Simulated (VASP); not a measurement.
# InPt3 (Pm-3m) in VASP: notebook

The runs below take InPt3 through single point, relaxation of cell and atoms, with PBEsol.

Program: VASP 6.6.1. These are calculated values, not measurements. Logs are shortened: lines on timing, memory, paths and dates and some standing lists are left out, and cuts for length are marked.

## (1) The cell of the first run

It takes space group Pm-3m (No. 221, cubic). The conventional cell has a = 3.993 Å, b = 3.993 Å, c = 3.993 Å, α = 90.00°, β = 90.00°, γ = 90.00°. In (site symmetry m-3m) has 12 Pt at 2.82 Å within 3.7 Å. Pt (site symmetry 4/mmm) has 4 In at 2.82 Å and 8 Pt at 2.82 Å within 3.7 Å.

## (2) Single point, PBEsol

INCAR

```
SYSTEM = InPt3
PREC = Accurate
ENCUT = 520
EDIFF = 1E-6
ISMEAR = -1
SIGMA = 0.05
LREAL = .FALSE.
LASPH = .TRUE.
NELM = 60
ALGO = Normal
ISIF = 2
LWAVE = .FALSE.
LCHARG = .TRUE.
GGA = PS
LELF = .TRUE.
LVHAR = .TRUE.
NBANDS = 30
```

KPOINTS

```
Automatic mesh
0
G
  8 8 8
  0 0 0
```

POSCAR

```
InPt3
1.0
    3.9932474850      0.0000000000      0.0000000000
    0.0000000000      3.9932474850      0.0000000000
    0.0000000000      0.0000000000      3.9932474850
In Pt
1 3
Direct
    0.0000000000      0.0000000000      0.0000000000
    0.5000000000      0.5000000000      0.0000000000
    0.0000000000      0.5000000000      0.5000000000
    0.5000000000      0.0000000000      0.5000000000
```

Potentials or basis: VASP PAW PBE potentials, release 64 (In_d, Pt).

The run is started by

```bash
$ cat potpaw_PBE.64/In_d/POTCAR potpaw_PBE.64/Pt/POTCAR > POTCAR
$ mpirun -np 1 vasp_std > vasp.out
```

OUTCAR:

```text
SYSTEM = InPt3
   PREC = Accurate
   ENCUT = 520
   EDIFF = 1E-6
   ISMEAR = -1
   LREAL = .FALSE.
   LASPH = .TRUE.
   NELM = 60
   ISIF = 2
   GGA = PS

 ion  position               nearest neighbor table
   1  0.000  0.000  0.000-   2 2.82   3 2.82   4 2.82   3 2.82   4 2.82   2 2.82   3 2.82   3 2.82
                             2 2.82   4 2.82   4 2.82   2 2.82
   2  0.500  0.500  0.000-   1 2.82   3 2.82   4 2.82   3 2.82   4 2.82   1 2.82   4 2.82   4 2.82
                             1 2.82   3 2.82   3 2.82   1 2.82
   3  0.000  0.500  0.500-   1 2.82   2 2.82   4 2.82   1 2.82   2 2.82   1 2.82   4 2.82   1 2.82
                             2 2.82   4 2.82   2 2.82   4 2.82
   4  0.500  0.000  0.500-   1 2.82   2 2.82   3 2.82   1 2.82   2 2.82   2 2.82   3 2.82   2 2.82
                             1 2.82   3 2.82   1 2.82   3 2.82

  LATTYP: Found a simple cubic cell.
 ALAT       =     3.9932474850

  Lattice vectors:

 A1 = (   3.9932474850,   0.0000000000,   0.0000000000)
 A2 = (   0.0000000000,   3.9932474850,   0.0000000000)
 A3 = (   0.0000000000,   0.0000000000,   3.9932474850)

Analysis of symmetry for initial positions (statically):
=====================================================================
 Subroutine PRICEL returns:
 Original cell was already a primitive cell.

 Routine SETGRP: Setting up the symmetry group for a
 simple cubic supercell.

 Subroutine GETGRP returns: Found 48 space group operations
 (whereof 48 operations were pure point group operations)
 out of a pool of 48 trial point group operations.

The static configuration has the point symmetry O_h .

Analysis of symmetry for dynamics (positions and initial velocities):
=====================================================================
 Subroutine PRICEL returns:
 Original cell was already a primitive cell.

 Routine SETGRP: Setting up the symmetry group for a
 simple cubic supercell.

 Subroutine GETGRP returns: Found 48 space group operations
 (whereof 48 operations were pure point group operations)
 out of a pool of 48 trial point group operations.

The dynamic configuration has the point symmetry O_h .

 Subroutine INISYM returns: Found 48 space group operations
 (whereof 48 operations are pure point group operations),
 and found     1 'primitive' translations

----------------------------------------------------------------------------------------

                                     Primitive cell

  volume of cell :      63.6764

  direct lattice vectors                    reciprocal lattice vectors
     3.993247485  0.000000000  0.000000000     0.250422746  0.000000000  0.000000000
     0.000000000  3.993247485  0.000000000     0.000000000  0.250422746  0.000000000
     0.000000000  0.000000000  3.993247485     0.000000000  0.000000000  0.250422746

  length of vectors
     3.993247485  3.993247485  3.993247485     0.250422746  0.250422746  0.250422746

  position of ions in fractional coordinates (direct lattice)
     0.000000000  0.000000000  0.000000000
     0.500000000  0.500000000  0.000000000
     0.000000000  0.500000000  0.500000000
     0.500000000  0.000000000  0.500000000

  ion indices of the primitive-cell ions
   primitive index   ion index
                 1           1
                 2           2
                 3           3
                 4           4

----------------------------------------------------------------------------------------

 KPOINTS: Automatic mesh

Automatic generation of k-mesh.
 Grid dimensions read from file:
 generate k-points for:    8    8    8

 Generating k-lattice:

  Cartesian coordinates                     Fractional coordinates (reciprocal lattice)
     0.031302843  0.000000000  0.000000000     0.125000000  0.000000000  0.000000000
     0.000000000  0.031302843  0.000000000     0.000000000  0.125000000  0.000000000
     0.000000000  0.000000000  0.031302843     0.000000000  0.000000000  0.125000000

  Length of vectors
     0.031302843  0.031302843  0.031302843

  Shift w.r.t. Gamma in fractional coordinates (k-lattice)
     0.000000000  0.000000000  0.000000000

 Subroutine IBZKPT returns following result:
 ===========================================

 Found     35 irreducible k-points:

 Following reciprocal coordinates:
            Coordinates               Weight
  0.000000  0.000000  0.000000      1.000000
  0.125000  0.000000  0.000000      6.000000
  0.250000  0.000000  0.000000      6.000000
  0.375000  0.000000  0.000000      6.000000
  0.500000  0.000000  0.000000      3.000000
  0.125000  0.125000  0.000000     12.000000
[... 16 lines left out ...]
  0.375000  0.375000  0.125000     24.000000
  0.500000  0.375000  0.125000     24.000000
 [... further k-points ...]
   k-points           NKPTS =     35   k-points in BZ     NKDIM =     35   number of bands    NBANDS=     30
   number of dos      NEDOS =    301   number of ions     NIONS =      4
   total plane-waves  NPLWV =  27000
   dimension x,y,z NGX =    30 NGY =   30 NGZ =   30
   dimension x,y,z NGXF=    60 NGYF=   60 NGZF=   60
   ions per type =               1   3
   NGX,Y,Z   is equivalent  to a cutoff of  12.49, 12.49, 12.49 a.u.
   NGXF,Y,Z  is equivalent  to a cutoff of  24.98, 24.98, 24.98 a.u.
 SYSTEM =  InPt3
   PREC   = accura    normal or accurate (medium, high low for compatibility)
   ISTART =      0    job   : 0-new  1-cont  2-samecut
   ICHARG =      2    charge: 1-file 2-atom 10-const
   ISPIN  =      1    spin polarized calculation?
   LNONCOLLINEAR =      F non collinear calculations
   LSORBIT =      F    spin-orbit coupling
   LASPH  =      T    aspherical Exc in radial PAW
   ENCUT  =  520.0 eV  38.22 Ry    6.18 a.u.   7.42  7.42  7.42*2*pi/ulx,y,z
   NELM   =     60;   NELMIN=  2; NELMDL= -5     # of ELM steps
   EDIFF  = 0.1E-05   stopping-criterion for ELM
   LREAL  =      F    real-space projection
   EDIFFG = 0.1E-04   stopping-criterion for IOM
   NSW    =      0    number of steps for IOM
   IBRION =     -1    ionic relax: 0-MD 1-quasi-New 2-CG
   NFREE  =      0    steps in history (QN), initial steepest desc. (CG)
   ISIF   =      2    stress and relaxation
   ISYM   =      2    0-nonsym 1-usesym 2-fastsym
   POTIM  = 0.5000    time-step for ionic-motion
   TEBEG  =    0.0;   TEEND  =   0.0 temperature during run
   PSTRESS=    0.0 pullay stress
   NELECT =      43.0000    total number of electrons
   NUPDOWN=      -1.0000    fix difference up-down
   EMIN   =  10.00;   EMAX   =-10.00  energy-range for DOS
   EFERMI =   0.00;   METHOD = LEGACY
   ISMEAR =    -1;   SIGMA  =   0.05  broadening in eV -4-tet -1-fermi 0-gaus
   EFERMI_NEDOS =   21; number of points for ismear=-14 and -15
   IALGO  =     38    algorithm
   IMIX   =      4    mixing-type and parameters
     AMIX     =   0.40;   BMIX     =  1.00
     AMIX_MAG =   1.60;   BMIX_MAG =  1.00
  volume/ion in A,a.u.               =      15.92       107.43
  Fermi-wavevector in a.u.,A,eV,Ry     =   1.436277  2.714169 28.067329  2.062891
  Thomas-Fermi vector in A             =   2.555483
   LORBIT       =      0    0 simple, 1 ext, 2 COOP (PROOUT), +10 PAW based schemes
   GGA     = PS    functional components
   LHFCALC =     F    Hartree Fock is set to
   AEXX    =    0.0000 exact exchange contribution
   IVDW    =     0    specifies the selected vdW correction
   LEPSILON=     F    determine dielectric tensor
   LRPA    =     F    only Hartree local field effects (RPA)
 non-spin polarized calculation
  energy-cutoff  :      520.00
  volume of cell :       63.68
 maximum number of plane-waves:      1747
 NGX is ok and might be reduce to    30
   NGX = 15   NGY = 15   NGZ = 15

 number of electron      43.0000020 magnetization

 Free energy of the ion-electron system (eV)
  ---------------------------------------------------
  ext. energy  EPLUGINS =         0.00000000
  ---------------------------------------------------
  free energy    TOTEN  =       -25.37652706 eV

  energy without entropy =      -25.35229655  energy(sigma->0) =      -25.36441181

 E-fermi :  10.9366     XC(G=0): -13.2154

 val. band max:       10.9364038375   @ k =   0.5000   0.3750   0.3750
 cond. band min:      10.9424896986   @ k =   0.3750   0.2500   0.2500
 fundamental gap:      0.0060858611
 Fermi energy:        10.9365606771

 k-point     1 :       0.0000    0.0000    0.0000
  band No.  band energies     occupation
      1      -3.3229      2.00000
      2      -3.3229      2.00000
      3      -3.2588      2.00000
      4      -3.2588      2.00000
      5      -3.2588      2.00000
      6       0.3402      2.00000
[... 22 lines left out ...]
     29      20.1224      0.00000
     30      20.1224      0.00000

 k-point     2 :       0.1250    0.0000    0.0000
  band No.  band energies     occupation
      1      -3.3125      2.00000
      2      -3.3013      2.00000
      3      -3.2562      2.00000
      4      -3.2494      2.00000
      5      -3.2494      2.00000
      6       0.5278      2.00000
[... 22 lines left out ...]
     29      20.1941      0.00000
     30      20.6582      0.00000

 k-point     3 :       0.2500    0.0000    0.0000
  band No.  band energies     occupation
      1      -3.2874      2.00000
      2      -3.2500      2.00000
      3      -3.2489      2.00000
      4      -3.2263      2.00000
      5      -3.2263      2.00000
      6       1.0804      2.00000
[... 22 lines left out ...]
     29      20.1539      0.00000
     30      20.3032      0.00000

 k-point     4 :       0.3750    0.0000    0.0000
  band No.  band energies     occupation
      1      -3.2624      2.00000
      2      -3.2437      2.00000
      3      -3.2029      2.00000
      4      -3.2029      2.00000
      5      -3.1961      2.00000
      6       1.9588      2.00000
[... 616 lines left out ...]
     29      21.5804      0.00000
     30      21.6778      0.00000

 k-point    23 :       0.3750    0.3750    0.1250
  band No.  band energies     occupation
      1      -3.2763      2.00000
      2      -3.2198      2.00000
      3      -3.2175      2.00000
      4      -3.1903      2.00000
      5      -3.1138      2.00000
      6       3.2849      2.00000
[... 22 lines left out ...]
     29      21.1165      0.00000
     30      22.5777      0.00000

 k-point    24 :       0.5000    0.3750    0.1250
  band No.  band energies     occupation
      1      -3.2862      2.00000
      2      -3.2183      2.00000
      3      -3.2122      2.00000
      4      -3.1890      2.00000
      5      -3.0990      2.00000
      6       3.6906      2.00000
[... 22 lines left out ...]
     29      20.6830      0.00000
     30      22.2906      0.00000

 [... further k-points ...]
[... 5 lines left out ...]
  --------------------------------------------------------------------------------------
  -------------------------------------------------------------------------------------
  Total       -0.0507640     -0.0507640     -0.0507640     -0.0000000      0.0000000     -0.0000000
  in kB       -1.2772838     -1.2772838     -1.2772838     -0.0000000      0.0000000     -0.0000000
  external PRESSURE =      -1.2772838 kB  Pullay stress =       0.0000000 kB

 VOLUME and BASIS-vectors are now :
 -----------------------------------------------------------------------------
  energy-cutoff  :      520.00
  volume of cell :       63.68
      direct lattice vectors                 reciprocal lattice vectors
     3.993247485  0.000000000  0.000000000     0.250422746  0.000000000  0.000000000
     0.000000000  3.993247485  0.000000000     0.000000000  0.250422746  0.000000000
     0.000000000  0.000000000  3.993247485     0.000000000  0.000000000  0.250422746

 POSITION                                       TOTAL-FORCE (eV/Angst)
 -----------------------------------------------------------------------------------
      0.00000      0.00000      0.00000         0.000000      0.000000      0.000000
      1.99662      1.99662      0.00000         0.000000      0.000000      0.000000
      0.00000      1.99662      1.99662         0.000000      0.000000      0.000000
      1.99662      0.00000      1.99662         0.000000      0.000000      0.000000
 -----------------------------------------------------------------------------------
    total drift:                                0.000000      0.000000     -0.000000

  FREE ENERGIE OF THE ION-ELECTRON SYSTEM (eV)
  ---------------------------------------------------
  free  energy   TOTEN  =       -25.3765270635 eV

  energy  without entropy=      -25.3522965544  energy(sigma->0) =      -25.36441181
```

Wall time 26 s (1 thread of Intel Xeon 6975P-C (Granite Rapids), shared host); peak memory 0.2 GiB.

What came out:

```yaml
Free_energy: -25.3765 eV
Pressure: -0.1 GPa
Band_gap_on_the_k_mesh: zero (an odd number of electrons rules out a gap without spin polarisation)
```

Caveat: the PAW data sets were made with another functional, which shifts forces and pressure a little; spin-orbit coupling is left out, which moves the levels of the heavy elements.

## (3) Relaxation of cell and atoms, PBEsol

This run uses another cell than the first one, of 15.86 Å³/atom.

INCAR

```
PREC = Accurate
ENCUT = 600
EDIFF = 1E-7
ISMEAR = -1
SIGMA = 0.05
LREAL = False
LASPH = True
NELM = 80
ALGO = Normal
ISIF = 3
LWAVE = False
LCHARG = False
GGA = PS
IBRION = 2
NSW = 70
EDIFFG = -0.005
```

KPOINTS

```
Automatic mesh
0
Gamma
  8 8 8
```

POSCAR

```
InPt3
1.0
    3.9880000000      0.0000000000      0.0000000000
    0.0000000000      3.9880000000      0.0000000000
    0.0000000000      0.0000000000      3.9880000000
In Pt
1 3
Direct
    0.0000000000      0.0000000000      0.0000000000
    0.5000000000      0.5000000000      0.0000000000
    0.0000000000      0.5000000000      0.5000000000
    0.5000000000      0.0000000000      0.5000000000
```

Potentials or basis: VASP PAW PBE potentials, release 64 (In_d, Pt).

The run is started by

```bash
$ cat potpaw_PBE.64/In_d/POTCAR potpaw_PBE.64/Pt/POTCAR > POTCAR
$ mpirun -np 1 vasp_std > vasp.out
```

OUTCAR:

```text
PREC = Accurate
   ENCUT = 600
   EDIFF = 1E-7
   ISMEAR = -1
   LREAL = False
   LASPH = True
   NELM = 80
   ISIF = 3
   GGA = PS
   IBRION = 2
   NSW = 70
   EDIFFG = -0.005

 ion  position               nearest neighbor table
   1  0.000  0.000  0.000-   2 2.82   3 2.82   4 2.82   3 2.82   4 2.82   2 2.82   3 2.82   3 2.82
                             2 2.82   4 2.82   4 2.82   2 2.82
   2  0.500  0.500  0.000-   1 2.82   3 2.82   4 2.82   3 2.82   4 2.82   1 2.82   4 2.82   4 2.82
                             1 2.82   3 2.82   3 2.82   1 2.82
   3  0.000  0.500  0.500-   1 2.82   2 2.82   4 2.82   1 2.82   2 2.82   1 2.82   4 2.82   1 2.82
                             2 2.82   4 2.82   2 2.82   4 2.82
   4  0.500  0.000  0.500-   1 2.82   2 2.82   3 2.82   1 2.82   2 2.82   2 2.82   3 2.82   2 2.82
                             1 2.82   3 2.82   1 2.82   3 2.82

  LATTYP: Found a simple cubic cell.
[... 265 lines left out ...]
 Free energy of the ion-electron system (eV)
  ---------------------------------------------------
  ext. energy  EPLUGINS =         0.00000000
  ---------------------------------------------------
  free energy    TOTEN  =       -25.37650355 eV

  energy without entropy =      -25.35228153  energy(sigma->0) =      -25.36439254

 E-fermi :  10.9406     XC(G=0): -13.2166

 val. band max:       10.9404472929   @ k =   0.5000   0.3750   0.3750
 cond. band min:      10.9465342385   @ k =   0.3750   0.2500   0.2500
 fundamental gap:      0.0060869457
 Fermi energy:        10.9405781723

 k-point     1 :       0.0000    0.0000    0.0000
  band No.  band energies     occupation
      1      -3.3198      2.00000
      2      -3.3198      2.00000
      3      -3.2558      2.00000
      4      -3.2558      2.00000
      5      -3.2558      2.00000
      6       0.3419      2.00000
[... 661 lines left out ...]
     24      12.6266      0.00000
     25      16.2348      0.00000

 [... further k-points ...]
[... 5 lines left out ...]
  --------------------------------------------------------------------------------------
  -------------------------------------------------------------------------------------
  Total        0.0022886      0.0022886      0.0022886      0.0000000      0.0000000     -0.0000000
  in kB        0.0575981      0.0575981      0.0575981      0.0000000      0.0000000     -0.0000000
  external PRESSURE =       0.0575981 kB  Pullay stress =       0.0000000 kB
[... 19 lines left out ...]
  FREE ENERGIE OF THE ION-ELECTRON SYSTEM (eV)
  ---------------------------------------------------
  free  energy   TOTEN  =       -25.3765035515 eV

  energy  without entropy=      -25.3522815332  energy(sigma->0) =      -25.36439254

 reached required accuracy - stopping structural energy minimisation
```

OSZICAR:

```text
N       E                     dE             d eps       ncg     rms          rms(c)
DAV:   1     0.419696882789E+03    0.41970E+03   -0.22766E+04  1750   0.231E+03
DAV:   2     0.919969614303E+01   -0.41050E+03   -0.40298E+03  1957   0.527E+02
DAV:   3    -0.254910214809E+02   -0.34691E+02   -0.33004E+02  2109   0.135E+02
[... 26 lines left out ...]
DAV:   4    -0.253764934027E+02    0.18671E-03   -0.10065E-03  2395   0.484E-01    0.145E-01
DAV:   5    -0.253764979419E+02   -0.45393E-05   -0.57269E-05  1814   0.682E-02    0.625E-02
DAV:   6    -0.253765038451E+02   -0.59031E-05   -0.21590E-05  2457   0.598E-02    0.787E-03
DAV:   7    -0.253765034939E+02    0.35120E-06   -0.12108E-06  1806   0.968E-03    0.340E-03
DAV:   8    -0.253765035515E+02   -0.57611E-07   -0.66821E-08   924   0.411E-03
   3 F= -.25376504E+02 E0= -.25364393E+02  d E =-.630729E-03
```

It took 52 s on 1 thread of Intel Xeon 6975P-C (Granite Rapids), shared host; peak memory 0.21 GiB.

Results:

```yaml
Free_energy: -25.3765 eV
Relaxed_volume: 15.92 Å³/atom
Relaxed_cell: a = 3.993 Å, b = 3.993 Å, c = 3.993 Å, α = 90.00°, β = 90.00°, γ = 90.00°
Space_group_after_relaxing_to_0.1_Å: Pm-3m (No. 221)
Energy_gained_by_relaxing: 0.2 meV/atom
Ionic_steps: 3
Pressure_after_relaxing: 0.0 GPa
Band_gap_on_the_k_mesh: zero (an odd number of electrons rules out a gap without spin polarisation)
```

The path:
```tsv
step	energy change (eV)	largest force (eV/Å)	pressure (GPa)	volume (Å³)
1	0.0000	0.0000	0.87	63.43
2	0.0028	0.0000	-1.95	64.22
3	-0.0006	0.0000	0.01	63.66
```

Final structure:
```xyz
4
Lattice="3.9930 0.0000 0.0000 0.0000 3.9930 0.0000 0.0000 0.0000 3.9930" Properties=species:S:1:pos:R:3 pbc="T T T"
In    0.0000    0.0000    0.0000
Pt    1.9965    1.9965    0.0000
Pt    0.0000    1.9965    1.9965
Pt    1.9965    0.0000    1.9965
```

Caveat: the PAW data sets were made with another functional, which shifts forces and pressure a little; spin-orbit coupling is left out, which moves the levels of the heavy elements. Zero-point motion and thermal expansion aren't in these numbers.
